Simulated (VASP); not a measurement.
# C in VASP: single point with PBE+D3(BJ)

Aim: the single point of C with PBE+D3(BJ).

All numbers are computed with VASP 6.6.1; they aren't measurements. Logs are shortened: lines on timing, memory, paths and dates and some standing lists are left out, and cuts for length are marked.

### 1 The cell of the first run

The cell holds a slab with vacuum, 2 atoms: a = 2.456 Å, b = 2.456 Å, c = 17.000 Å, α = 90.00°, β = 90.00°, γ = 120.00°.

### 2 Single point, PBE+D3(BJ)

INCAR

```
PREC = Accurate ; ENCUT = 520
EDIFF = 1E-6 ; ISMEAR = 0
SIGMA = 0.05 ; LREAL = False
LASPH = True ; NELM = 120
ALGO = Normal ; ISIF = 2
LWAVE = False ; LCHARG = False
LDIPOL = True ; IDIPOL = 3
DIPOL = 0.5 0.5 0.500 ; GGA = PE
IVDW = 12 ; NBANDS = 11
GGA_COMPAT = False ; NELMDL = -8
```

KPOINTS

```
Automatic mesh
0
Gamma
  15 15 1
```

POSCAR

```
C
1.0
    2.4560000000      0.0000000000      0.0000000000
   -1.2280000000      2.1270000000      0.0000000000
    0.0000000000      0.0000000000     17.0000000000
C
2
Direct
    0.6666700000      0.3333400000      0.5000000000
    0.3333300000      0.6666600000      0.5000000000
```

Potentials or basis: VASP PAW PBE potentials, release 64 (C).

On the command line:

```sh
$ cat potpaw_PBE.64/C/POTCAR > POTCAR
$ mpirun -np 1 vasp_std > vasp.out
```

OUTCAR:

```text
PREC = Accurate
   ENCUT = 520
   EDIFF = 1E-6
   ISMEAR = 0
   LREAL = False
   LASPH = True
   NELM = 120
   ISIF = 2
   GGA = PE
   IVDW = 12
   NELMDL = -8
 IVDW          = 12

 ion  position               nearest neighbor table
   1  0.667  0.333  0.500-   2 1.42   2 1.42   2 1.42
   2  0.333  0.667  0.500-   1 1.42   1 1.42   1 1.42

  LATTYP: Found a hexagonal cell.
 ALAT       =     2.4560000000
 C/A-ratio  =     6.9218241042

  Lattice vectors:

 A1 = (   2.4560000000,   0.0000000000,   0.0000000000)
 A2 = (  -1.2280000000,   2.1270000000,   0.0000000000)
 A3 = (   0.0000000000,   0.0000000000,  17.0000000000)

Analysis of symmetry for initial positions (statically):
=====================================================================
 Subroutine PRICEL returns:
 Original cell was already a primitive cell.

 Routine SETGRP: Setting up the symmetry group for a
 hexagonal supercell.

 Subroutine GETGRP returns: Found  8 space group operations
 (whereof  8 operations were pure point group operations)
 out of a pool of 24 trial point group operations.

The static configuration has the point symmetry D_2h.

Analysis of symmetry for dynamics (positions and initial velocities):
=====================================================================
 Subroutine PRICEL returns:
 Original cell was already a primitive cell.

 Routine SETGRP: Setting up the symmetry group for a
 hexagonal supercell.

 Subroutine GETGRP returns: Found  8 space group operations
 (whereof  8 operations were pure point group operations)
 out of a pool of 24 trial point group operations.

The dynamic configuration has the point symmetry D_2h.

 Subroutine INISYM returns: Found  8 space group operations
 (whereof  8 operations are pure point group operations),
 and found     1 'primitive' translations

----------------------------------------------------------------------------------------

                                     Primitive cell

  volume of cell :      88.8065

  direct lattice vectors                    reciprocal lattice vectors
     2.456000000  0.000000000  0.000000000     0.407166124  0.235072873  0.000000000
    -1.228000000  2.127000000  0.000000000     0.000000000  0.470145745  0.000000000
     0.000000000  0.000000000 17.000000000     0.000000000  0.000000000  0.058823529

  length of vectors
     2.456000000  2.456036034 17.000000000     0.470152643  0.470145745  0.058823529

  position of ions in fractional coordinates (direct lattice)
     0.666670000  0.333340000  0.500000000
     0.333330000  0.666660000  0.500000000

  ion indices of the primitive-cell ions
   primitive index   ion index
                 1           1
                 2           2

----------------------------------------------------------------------------------------

 KPOINTS: Automatic mesh

Automatic generation of k-mesh.
 Grid dimensions read from file:
 generate k-points for:   15   15    1

 Generating k-lattice:

  Cartesian coordinates                     Fractional coordinates (reciprocal lattice)
     0.027144408  0.015671525  0.000000000     0.066666667  0.000000000  0.000000000
     0.000000000  0.031343050  0.000000000     0.000000000  0.066666667  0.000000000
     0.000000000  0.000000000  0.058823529     0.000000000  0.000000000  1.000000000

  Length of vectors
     0.031343510  0.031343050  0.058823529

  Shift w.r.t. Gamma in fractional coordinates (k-lattice)
     0.000000000  0.000000000  0.000000000

 Subroutine IBZKPT returns following result:
 ===========================================

 Found     64 irreducible k-points:

 Following reciprocal coordinates:
            Coordinates               Weight
  0.000000  0.000000  0.000000      1.000000
  0.066667  0.000000  0.000000      4.000000
  0.133333 -0.000000  0.000000      4.000000
  0.200000 -0.000000  0.000000      4.000000
  0.266667 -0.000000  0.000000      4.000000
  0.333333 -0.000000  0.000000      4.000000
[... 16 lines left out ...]
  0.000000  0.133333  0.000000      2.000000
  0.066667  0.133333  0.000000      4.000000
 [... further k-points ...]
   k-points           NKPTS =     64   k-points in BZ     NKDIM =     64   number of bands    NBANDS=     11
   number of dos      NEDOS =    301   number of ions     NIONS =      2
   total plane-waves  NPLWV =  40824
   dimension x,y,z NGX =    18 NGY =   18 NGZ =  126
   dimension x,y,z NGXF=    36 NGYF=   36 NGZF=  252
   ions per type =               2
   NGX,Y,Z   is equivalent  to a cutoff of  12.18, 12.18, 12.32 a.u.
   NGXF,Y,Z  is equivalent  to a cutoff of  24.37, 24.37, 24.64 a.u.
 SYSTEM =  unknown system
   PREC   = accura    normal or accurate (medium, high low for compatibility)
   ISTART =      0    job   : 0-new  1-cont  2-samecut
   ICHARG =      2    charge: 1-file 2-atom 10-const
   ISPIN  =      1    spin polarized calculation?
   LNONCOLLINEAR =      F non collinear calculations
   LSORBIT =      F    spin-orbit coupling
   LASPH  =      T    aspherical Exc in radial PAW
   ENCUT  =  520.0 eV  38.22 Ry    6.18 a.u.   4.57  4.57 31.61*2*pi/ulx,y,z
   NELM   =    120;   NELMIN=  2; NELMDL= -8     # of ELM steps
   EDIFF  = 0.1E-05   stopping-criterion for ELM
   LREAL  =      F    real-space projection
   EDIFFG = 0.1E-04   stopping-criterion for IOM
   NSW    =      0    number of steps for IOM
   IBRION =     -1    ionic relax: 0-MD 1-quasi-New 2-CG
   NFREE  =      0    steps in history (QN), initial steepest desc. (CG)
   ISIF   =      2    stress and relaxation
   ISYM   =      2    0-nonsym 1-usesym 2-fastsym
   POTIM  = 0.5000    time-step for ionic-motion
   TEBEG  =    0.0;   TEEND  =   0.0 temperature during run
   PSTRESS=    0.0 pullay stress
   NELECT =       8.0000    total number of electrons
   NUPDOWN=      -1.0000    fix difference up-down
   EMIN   =  10.00;   EMAX   =-10.00  energy-range for DOS
   EFERMI =   0.00;   METHOD = LEGACY
   ISMEAR =     0;   SIGMA  =   0.05  broadening in eV -4-tet -1-fermi 0-gaus
   EFERMI_NEDOS =   21; number of points for ismear=-14 and -15
   IALGO  =     38    algorithm
   IMIX   =      4    mixing-type and parameters
     AMIX     =   0.40;   BMIX     =  1.00
     AMIX_MAG =   1.60;   BMIX_MAG =  1.00
  volume/ion in A,a.u.               =      44.40       299.65
  Fermi-wavevector in a.u.,A,eV,Ry     =   0.733877  1.386826  7.327762  0.538575
  Thomas-Fermi vector in A             =   1.826693
   LORBIT       =      0    0 simple, 1 ext, 2 COOP (PROOUT), +10 PAW based schemes
   GGA     = PE    functional components
   LHFCALC =     F    Hartree Fock is set to
   AEXX    =    0.0000 exact exchange contribution
   IVDW    =    12    specifies the selected vdW correction
   LEPSILON=     F    determine dielectric tensor
   LRPA    =     F    only Hartree local field effects (RPA)
 non-spin polarized calculation
 Gauss-broadening in eV      SIGMA  =   0.05
  energy-cutoff  :      520.00
  volume of cell :       88.81
 maximum number of plane-waves:      2428
   NGX =  9   NGY =  9   NGZ = 63

 number of electron       7.9999997 magnetization

 dipolmoment           0.000000      0.000000     -0.000000 electrons x Angstroem

 Free energy of the ion-electron system (eV)
  ---------------------------------------------------
  ext. energy  EPLUGINS =         0.00000000
  ---------------------------------------------------
  free energy    TOTEN  =       -18.44524562 eV

  energy without entropy =      -18.44474413  energy(sigma->0) =      -18.44499487

 E-fermi :  -2.4351     XC(G=0):  -2.5565

 val. band max:       -2.4354634723   @ k =   0.3333   0.3333   0.0000
 cond. band min:      -2.4348349117   @ k =   0.3333   0.3333   0.0000
 fundamental gap:      0.0006285606
 Fermi energy:        -2.4351491921

 k-point     1 :       0.0000    0.0000    0.0000
  band No.  band energies     occupation
      1     -22.0554      2.00000
      2     -10.1345      2.00000
      3      -5.4768      2.00000
      4      -5.4760      2.00000
      5       0.7815      0.00000
      6       1.6224      0.00000
      7       2.0313      0.00000
      8       3.4567      0.00000
      9       4.0287      0.00000
     10       5.9491      0.00000
     11       5.9506      0.00000

 k-point     2 :       0.0667    0.0000    0.0000
  band No.  band energies     occupation
      1     -21.9497      2.00000
      2     -10.0079      2.00000
      3      -5.9028      2.00000
      4      -5.7011      2.00000
      5       0.9252      0.00000
      6       1.7677      0.00000
      7       2.1783      0.00000
      8       3.6018      0.00000
      9       4.1725      0.00000
     10       6.0016      0.00000
     11       6.4056      0.00000

 k-point     3 :       0.1333   -0.0000    0.0000
  band No.  band energies     occupation
      1     -21.6331      2.00000
      2      -9.6300      2.00000
      3      -7.0358      2.00000
      4      -6.2708      2.00000
      5       1.3564      0.00000
      6       2.2032      0.00000
      7       2.6191      0.00000
      8       4.0367      0.00000
      9       4.6038      0.00000
     10       6.0278      0.00000
     11       7.6609      0.00000
[... 267 lines left out ...]
 k-point    23 :       0.0000    0.1333    0.0000
  band No.  band energies     occupation
      1     -21.6331      2.00000
      2      -9.6301      2.00000
      3      -7.0355      2.00000
      4      -6.2711      2.00000
      5       1.3564      0.00000
      6       2.2032      0.00000
      7       2.6191      0.00000
      8       4.0366      0.00000
      9       4.6037      0.00000
     10       6.0274      0.00000
     11       7.6618      0.00000

 k-point    24 :       0.0667    0.1333    0.0000
  band No.  band energies     occupation
      1     -21.3176      2.00000
      2      -9.2555      2.00000
      3      -7.8837      2.00000
      4      -6.8843      2.00000
      5       1.7877      0.00000
      6       2.6379      0.00000
      7       3.0601      0.00000
      8       4.4705      0.00000
      9       5.0359      0.00000
     10       6.3237      0.00000
     11       6.8223      0.00000

 [... further k-points ...]

------------------------ aborting loop because EDIFF is reached ----------------------------------------

 vacuum level on the upper side and lower side of the slab       (xc-potential included)        -0.236        -0.236

 Edisp (eV)   -0.17759

 E8    (eV) :    -0.0555

  FORCE on cell =-STRESS in cart. coord.  units (eV):
  Direction    XX          YY          ZZ          XY          YZ          ZX
  --------------------------------------------------------------------------------------
  -------------------------------------------------------------------------------------
  Total       0.64317     0.64198    -0.01159     0.00000     0.00000     0.00000
  in kB      11.60364    11.58207    -0.20910     0.00000     0.00000     0.00000
  external pressure =        7.66 kB  Pullay stress =        0.00 kB

 VOLUME and BASIS-vectors are now :
 -----------------------------------------------------------------------------
  energy-cutoff  :      520.00
  volume of cell :       88.81
      direct lattice vectors                 reciprocal lattice vectors
     2.456000000  0.000000000  0.000000000     0.407166124  0.235072873  0.000000000
    -1.228000000  2.127000000  0.000000000     0.000000000  0.470145745  0.000000000
     0.000000000  0.000000000 17.000000000     0.000000000  0.000000000  0.058823529

 POSITION                                       TOTAL-FORCE (eV/Angst)
 -----------------------------------------------------------------------------------
      1.22800      0.70901      8.50000         0.000000     -0.001031     -0.000000
     -0.00000      1.41799      8.50000         0.000000      0.001031      0.000000
 -----------------------------------------------------------------------------------
    total drift:                                0.000000      0.000000      0.000000

  FREE ENERGIE OF THE ION-ELECTRON SYSTEM (eV)
  ---------------------------------------------------
  free  energy   TOTEN  =       -18.6228362941 eV

  energy  without entropy=      -18.6223348120  energy(sigma->0) =      -18.62258555

 vacuum level on the upper side and lower side of the slab         1.666         1.666
```

It took 71 s on 1 thread of Intel Xeon 8481C, shared host; peak memory 0.22 GiB.

Results:

```
Free energy                : -18.6228 eV
Band gap on the k mesh     : zero (filled and empty bands touch)
Dispersion energy per atom : -0.089 eV
```
